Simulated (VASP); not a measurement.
# Si12HO24 (a cell with a defect) in VASP: a series of runs, part 3 of 4

VASP 6.6.1. The steps go on from the part before.

## 4. Single point, PBEsol, collinear spin, ferromagnetic start

INCAR reads:

```
SYSTEM = Si12HO24
  ALGO = Normal
  EDIFF = 1E-7
  ENCUT = 520
  GGA = PS
  ISIF = 2
  ISMEAR = -1
  ISPIN = 2
  LASPH = .TRUE.
  LCHARG = .FALSE.
  LORBIT = 11
  LREAL = Auto
  LWAVE = .FALSE.
  MAGMOM = 0 0 0 0 0 0 0 0 0 0 0 0 0 0 0 0 0 0 0 0 0 0 0 0 0 0 0 0 0 0 0 0 0 0 0 0 0.68
  NBANDS = 124
  NELM = 150
  PREC = Accurate
  SIGMA = 0.05
```

KPOINTS reads:

```
k-points
0
G
  2 2 1
  0 0 0
```

POSCAR reads:

```
Si12HO24
1.0
   -2.4585000000      4.2582470000      5.4100000000
    4.9170000000      0.0000000000      5.4100000000
    4.9170000000      8.5164940000      0.0000000000
Si O H
12 24 1
Direct
    0.1002035853      0.5657298712      0.9604548989
    0.4204099760      0.9423811516      0.0293654268
    0.0135158865      0.0081107309      0.2491454837
    0.0853424078      0.5885392927      0.4447359380
    0.3784979120      0.9376019032      0.5531927107
   -0.0140200434     -0.0213219159      0.7616985121
    0.6182187794      0.0715409249      0.2140988695
    0.9007315359      0.4428729003      0.2766000468
    0.4923604725      0.5032587511      0.5186180481
    0.5736870176      0.0905458845      0.7188520274
    0.9230297675      0.4095025800      0.7927688626
    0.5211947496      0.5027424038      0.0246843385
    0.3063401904      0.4617928965      1.0067320899
    0.1960806827      0.0639008330      0.1169542327
    0.9055039891      0.5024997078      0.1072789290
    0.5349906445      0.3206840320      0.1636915018
    0.9267803943      0.2050680345      0.3215924494
    0.5959209762      0.9829884507      0.0870688444
    0.3013900673      0.4793862728      0.4921751427
    0.1472835171      0.0343246160      0.6145052653
    0.9543422328      0.5125154382      0.6140760565
    0.5838375170      0.3189905791      0.6506991779
    0.8881250522      0.1926882565      0.8301824860
    0.5285297652      1.0163131184      0.6047546928
    0.8389515570      0.9560946537      0.2285021335
    0.6710357750      0.5080400106      0.3696784057
    0.4368327229      0.0335369629      0.3739987803
    0.0782613990      0.8331249226      0.3830852969
    0.4180122041      0.6959988865      0.5894562699
    0.0677133363      0.5003458134      0.3202914120
    0.7688465637      0.9326506637      0.7759133544
    0.6910416171      0.5139306565      0.8778582017
    0.3962844902      0.0966360273      0.8649595430
    0.0665466634      0.8057084198      0.8958179117
    0.4169257794      0.7135178435      0.0682824470
    0.0808962869      0.4491961346      0.8498243091
    0.7793567493      0.7074269845      0.4798108776
```

Potentials or basis: VASP PAW PBE potentials, release 64 (Si, O, H).

On the command line:

```
> cat potpaw_PBE.64/Si/POTCAR potpaw_PBE.64/O/POTCAR potpaw_PBE.64/H/POTCAR > POTCAR
> mpirun -np 1 vasp_std > vasp.out
```

OUTCAR:

```text
SYSTEM = Si12HO24
   EDIFF = 1E-7
   ENCUT = 520
   GGA = PS
   ISIF = 2
   ISMEAR = -1
   ISPIN = 2
   LASPH = .TRUE.
   LORBIT = 11
   LREAL = Auto
   NELM = 150
   PREC = Accurate

 ion  position               nearest neighbor table
   1  0.100  0.566  0.960-  13 1.60  34 1.62  36 1.65  15 1.71   8 2.92   6 3.02  11 3.06
   2  0.420  0.942  0.029-  35 1.59  33 1.66  14 1.69  18 1.70  10 2.83   3 3.03  12 3.07
   3  0.014  0.008  0.249-  25 1.53  14 1.57  28 1.58  17 1.67   7 2.90   4 3.01   2 3.03   8 3.10

   4  0.085  0.589  0.445-  30 1.62  21 1.63  19 1.67  28 1.67   3 3.01   8 3.05   9 3.12
   5  0.378  0.938  0.553-  20 1.60  27 1.62  29 1.63  24 1.66   6 2.90   9 3.12  10 3.12
   6  0.986  0.979  0.762-  20 1.55  34 1.61  31 1.68  23 1.75   5 2.90  10 2.99   1 3.02  11 3.14

   7  0.618  0.072  0.214-  25 1.59  18 1.66  16 1.68  27 1.69   3 2.90  12 3.07
   8  0.901  0.443  0.277-  15 1.56  17 1.61  26 1.62  30 1.63   1 2.92   4 3.05   3 3.10   9 3.14

   9  0.492  0.503  0.519-  19 1.57  26 1.60  29 1.64  22 1.67  10 3.00   4 3.12   5 3.12   8 3.14

  10  0.574  0.091  0.719-  24 1.56  33 1.58  22 1.59  31 1.65   2 2.83   6 2.99   9 3.00   5 3.12
[... 25 lines left out ...]
  35  0.417  0.714  0.068-   2 1.59  12 1.62
  36  0.081  0.449  0.850-  11 1.58   1 1.65
  37  0.779  0.707  0.480-

  LATTYP: Found a base centered monoclinic cell.
 ALAT       =    11.8848344441
 B/A-ratio  =     0.7165849811
 C/A-ratio  =     0.8274410722
 COS(beta)  =    -0.4137205361

  Lattice vectors:

 A1 = (   2.4585000000,  -4.2582470000,  -5.4100000000)
 A2 = (  -4.9170000000,   0.0000000000,  -5.4100000000)
 A3 = (   4.9170000000,   8.5164940000,   0.0000000000)

Analysis of symmetry for initial positions (statically):
=====================================================================
 Subroutine PRICEL returns:
 Original cell was already a primitive cell.

 Routine SETGRP: Setting up the symmetry group for a
 base centered monoclinic supercell.
[... 264 lines left out ...]
      6     -17.3613      1.00000
[... 433 lines left out ...]
    107       9.8300      0.00000
    108       9.9620      0.00000
 Fermi energy:         3.5766914516

 spin component 2

 k-point     1 :       0.0000    0.0000    0.0000
  band No.  band energies     occupation
      1     -18.4676      1.00000
      2     -18.2350      1.00000
      3     -17.8167      1.00000
      4     -17.6573      1.00000
      5     -17.5681      1.00000
      6     -17.3567      1.00000
[... 433 lines left out ...]
    107       9.8437      0.00000
    108      10.0264      0.00000
 [bands above 108 left out]

------------------------ aborting loop because EDIFF is reached ----------------------------------------

  FORCE on cell =-STRESS in cart. coord.  units (eV):
  Direction    XX          YY          ZZ          XY          YZ          ZX
  --------------------------------------------------------------------------------------
  -------------------------------------------------------------------------------------
  Total        4.7435254     13.5172588      8.3794564      3.3635534     -6.7882699     -4.8729008
  in kB       16.7734925     47.7981291     29.6304408     11.8937989    -24.0038757    -17.2309746
  external PRESSURE =      31.4006875 kB  Pullay stress =       0.0000000 kB

 VOLUME and BASIS-vectors are now :
 -----------------------------------------------------------------------------
  energy-cutoff  :      520.00
  volume of cell :      453.09
      direct lattice vectors                 reciprocal lattice vectors
    -2.458500000  4.258247000  5.410000000    -0.101688021  0.058709605  0.092421442
     4.917000000  0.000000000  5.410000000     0.101688021 -0.058709605  0.092421442
     4.917000000  8.516494000  0.000000000     0.050844011  0.088064408 -0.046210721

 POSITION                                       TOTAL-FORCE (eV/Angst)
 -----------------------------------------------------------------------------------
      7.25790      8.60640      3.60270        -0.722445      0.554983     -2.061250
      3.74450      2.04030      7.37270         3.571671      0.236649      2.002334
      1.23170      2.17940      0.11700         3.021596      2.743082      3.752879
      4.87080      4.15100      3.64570         0.456102      1.571445      1.141237
      6.39970      6.32300      7.12010        -2.200478     -0.030247      2.381392
      6.13340     10.68555     10.62880         5.785313      1.053892     -2.098435
[... 29 lines left out ...]
      6.18840      7.58200      2.86780         0.316609      0.627664      1.311505
      3.92160      7.40500      8.04350         0.092196     -0.129403      0.006148
 -----------------------------------------------------------------------------------
    total drift:                                0.003730      0.015215      0.013282

  FREE ENERGIE OF THE ION-ELECTRON SYSTEM (eV)
  ---------------------------------------------------
  free  energy   TOTEN  =      -291.9652816753 eV

  energy  without entropy=     -291.9652816752  energy(sigma->0) =     -291.96528168

 total charge

# of ion       s       p       d       tot
------------------------------------------
    1        0.645   0.971   0.000   1.616
    2        0.639   0.937   0.000   1.577
    3        0.681   1.095   0.000   1.776
    4        0.632   0.952   0.000   1.584
    5        0.644   0.986   0.000   1.630
    6        0.650   0.973   0.000   1.623
[... 29 lines left out ...]
   36        1.548   3.681   0.000   5.228
   37        0.401   0.004   0.000   0.405
--------------------------------------------------
tot         45.432  99.979   0.000 145.411

 magnetization (x)

# of ion       s       p       d       tot
------------------------------------------
    1        0.000   0.000   0.000   0.000
    2        0.000  -0.000   0.000   0.000
    3       -0.000   0.000   0.000  -0.000
    4       -0.001  -0.001   0.000  -0.003
    5       -0.000  -0.000   0.000  -0.001
    6       -0.000  -0.000   0.000  -0.000
[... 29 lines left out ...]
   36        0.001   0.002   0.000   0.003
   37        0.333   0.001   0.000   0.333
--------------------------------------------------
tot          0.349   0.189   0.000   0.538
```

OSZICAR:

```text
N       E                     dE             d eps       ncg     rms          rms(c)
DAV:   1     0.119373618284E+04    0.11937E+04   -0.10140E+05  2008   0.144E+03
DAV:   2    -0.232695999837E+03   -0.14264E+04   -0.13886E+04  2432   0.332E+02
DAV:   3    -0.326003618670E+03   -0.93308E+02   -0.92782E+02  2392   0.905E+01
DAV:   4    -0.327418139331E+03   -0.14145E+01   -0.14102E+01  2392   0.119E+01
DAV:   5    -0.327449058850E+03   -0.30920E-01   -0.30882E-01  2360   0.164E+00    0.492E+01
DAV:   6    -0.292300876587E+03    0.35148E+02   -0.14257E+02  2248   0.328E+01    0.240E+01
DAV:   7    -0.292064555360E+03    0.23632E+00   -0.43655E+00  2384   0.594E+00    0.881E+00
DAV:   8    -0.291948927352E+03    0.11563E+00   -0.31179E-01  2304   0.204E+00    0.347E+00
DAV:   9    -0.291956952978E+03   -0.80256E-02   -0.96301E-02  2328   0.128E+00    0.756E-01
DAV:  10    -0.291961488063E+03   -0.45351E-02   -0.12092E-02  2360   0.389E-01    0.478E-01
DAV:  11    -0.291963872462E+03   -0.23844E-02   -0.35007E-03  2296   0.215E-01    0.230E-01
DAV:  12    -0.291964917121E+03   -0.10447E-02   -0.82708E-04  2336   0.112E-01    0.742E-02
DAV:  13    -0.291965207290E+03   -0.29017E-03   -0.30811E-04  2392   0.663E-02    0.241E-02
DAV:  14    -0.291965258710E+03   -0.51421E-04   -0.51025E-05  2312   0.267E-02    0.201E-02
DAV:  15    -0.291965278750E+03   -0.20040E-04   -0.21814E-05  2216   0.160E-02    0.107E-02
DAV:  16    -0.291965281403E+03   -0.26531E-05   -0.49363E-06  2368   0.929E-03    0.479E-03
DAV:  17    -0.291965281642E+03   -0.23900E-06   -0.15475E-06  2424   0.503E-03    0.287E-03
DAV:  18    -0.291965281675E+03   -0.33117E-07   -0.21979E-07  1704   0.180E-03
   1 F= -.29196528E+03 E0= -.29196528E+03  d E =-.986872E-10  mag=     1.0000
```

Wall time 23 min (1 thread of Intel Xeon 6975P-C, shared host); peak memory 0.85 GiB.

Results:

```yaml
Free_energy: -291.9653 eV
Pressure: 3.1 GPa
Largest_force: 6.244 eV/Å
Band_gap_on_the_k_mesh: 2.35 eV
Net_moment: 1.00 μB per cell
Site_moments: Si +0.00, -0.00, +0.01; O +0.00, +0.08, +0.01, +0.02, +0.04, -0.00; H +0.33 μB
Valence_electrons_inside_the_program's_atomic_spheres: Si 1.62, 1.58, 1.78, 1.63, 1.57, 1.70, 1.65, 1.75, 1.66, 1.68; O 5.17, 5.22, 5.21, 5.15, 5.24, 5.27, 5.18, 5.29, 5.23; H 0.41
```

Forces in eV/Å, atoms in the order of the input:
```
Si  -0.722  0.555 -2.061
Si   3.572  0.237  2.002
Si   3.022  2.743  3.753
Si   0.456  1.571  1.141
Si  -2.200 -0.030  2.381
Si   5.785  1.054 -2.098
Si   2.470 -2.628 -2.557
Si   0.190  1.715 -2.065
Si  -0.140  2.001  0.312
Si  -0.122  0.943  1.200
Si   1.323 -1.919 -0.863
Si   1.495 -2.949 -3.140
O   -0.241  0.063  1.739
O   -2.199  0.025  0.439
O   -0.640 -2.373  3.061
O   -2.058  3.419 -0.359
O   -1.274  0.525 -0.979
O    0.211 -0.772 -1.456
O   -0.446 -1.729 -0.647
O   -0.591 -0.839  0.570
O    0.643 -0.410 -0.487
O    0.281 -1.350  1.248
O   -3.434  0.561 -0.996
O   -1.359 -1.909 -2.449
O    0.013 -2.537 -2.089
O    0.869 -0.379  1.106
O   -1.519 -0.422  0.782
O   -1.849  2.620 -1.990
O    0.600  0.147  0.620
O    0.355 -0.117  0.017
O   -1.036 -0.296  1.717
O   -0.950 -0.274  1.709
O   -0.234  1.831 -1.843
O   -0.619 -0.032  0.197
O   -0.062  0.457  0.765
O    0.317  0.628  1.312
H    0.092 -0.129  0.006
```

Levels at points of the mesh, in eV from the valence-band top:
Spin up:
| k point | band 94 | band 95 | band 96 | band 97 | band 98 | band 99 | band 100 | band 101 |
| --- | --- | --- | --- | --- | --- | --- | --- | --- |
| (0.00, 0.00, 0.00) | -1.32 | -1.24 | -1.11 | -0.08 | 4.15 | 5.81 | 6.34 | 6.55 |
| (0.50, 0.00, 0.00) | -1.25 | -1.18 | -1.05 | 0.00 | 5.17 | 5.27 | 6.08 | 6.48 |
| (0.00, 0.50, 0.00) | -1.23 | -1.15 | -1.05 | -0.04 | 4.95 | 5.52 | 6.09 | 6.43 |
| (0.50, 0.50, 0.00) | -1.19 | -1.11 | -1.06 | -0.01 | 5.47 | 5.79 | 5.97 | 6.28 |
Spin down:
| k point | band 94 | band 95 | band 96 | band 97 | band 98 | band 99 |
| --- | --- | --- | --- | --- | --- | --- |
| (0.00, 0.00, 0.00) | -1.32 | -1.23 | -1.10 | 2.35 | 4.29 | 5.83 |
| (0.50, 0.00, 0.00) | -1.22 | -1.17 | -1.04 | 2.50 | 5.20 | 5.29 |
| (0.00, 0.50, 0.00) | -1.22 | -1.14 | -1.04 | 2.48 | 4.97 | 5.56 |
| (0.50, 0.50, 0.00) | -1.16 | -1.11 | -1.06 | 2.51 | 5.48 | 5.80 |

Caveat: the k points lie up to 0.70 Å⁻¹ apart; the PAW data sets were made with another functional, which shifts forces and pressure a little.

(Part 3 of 4 ends here.)
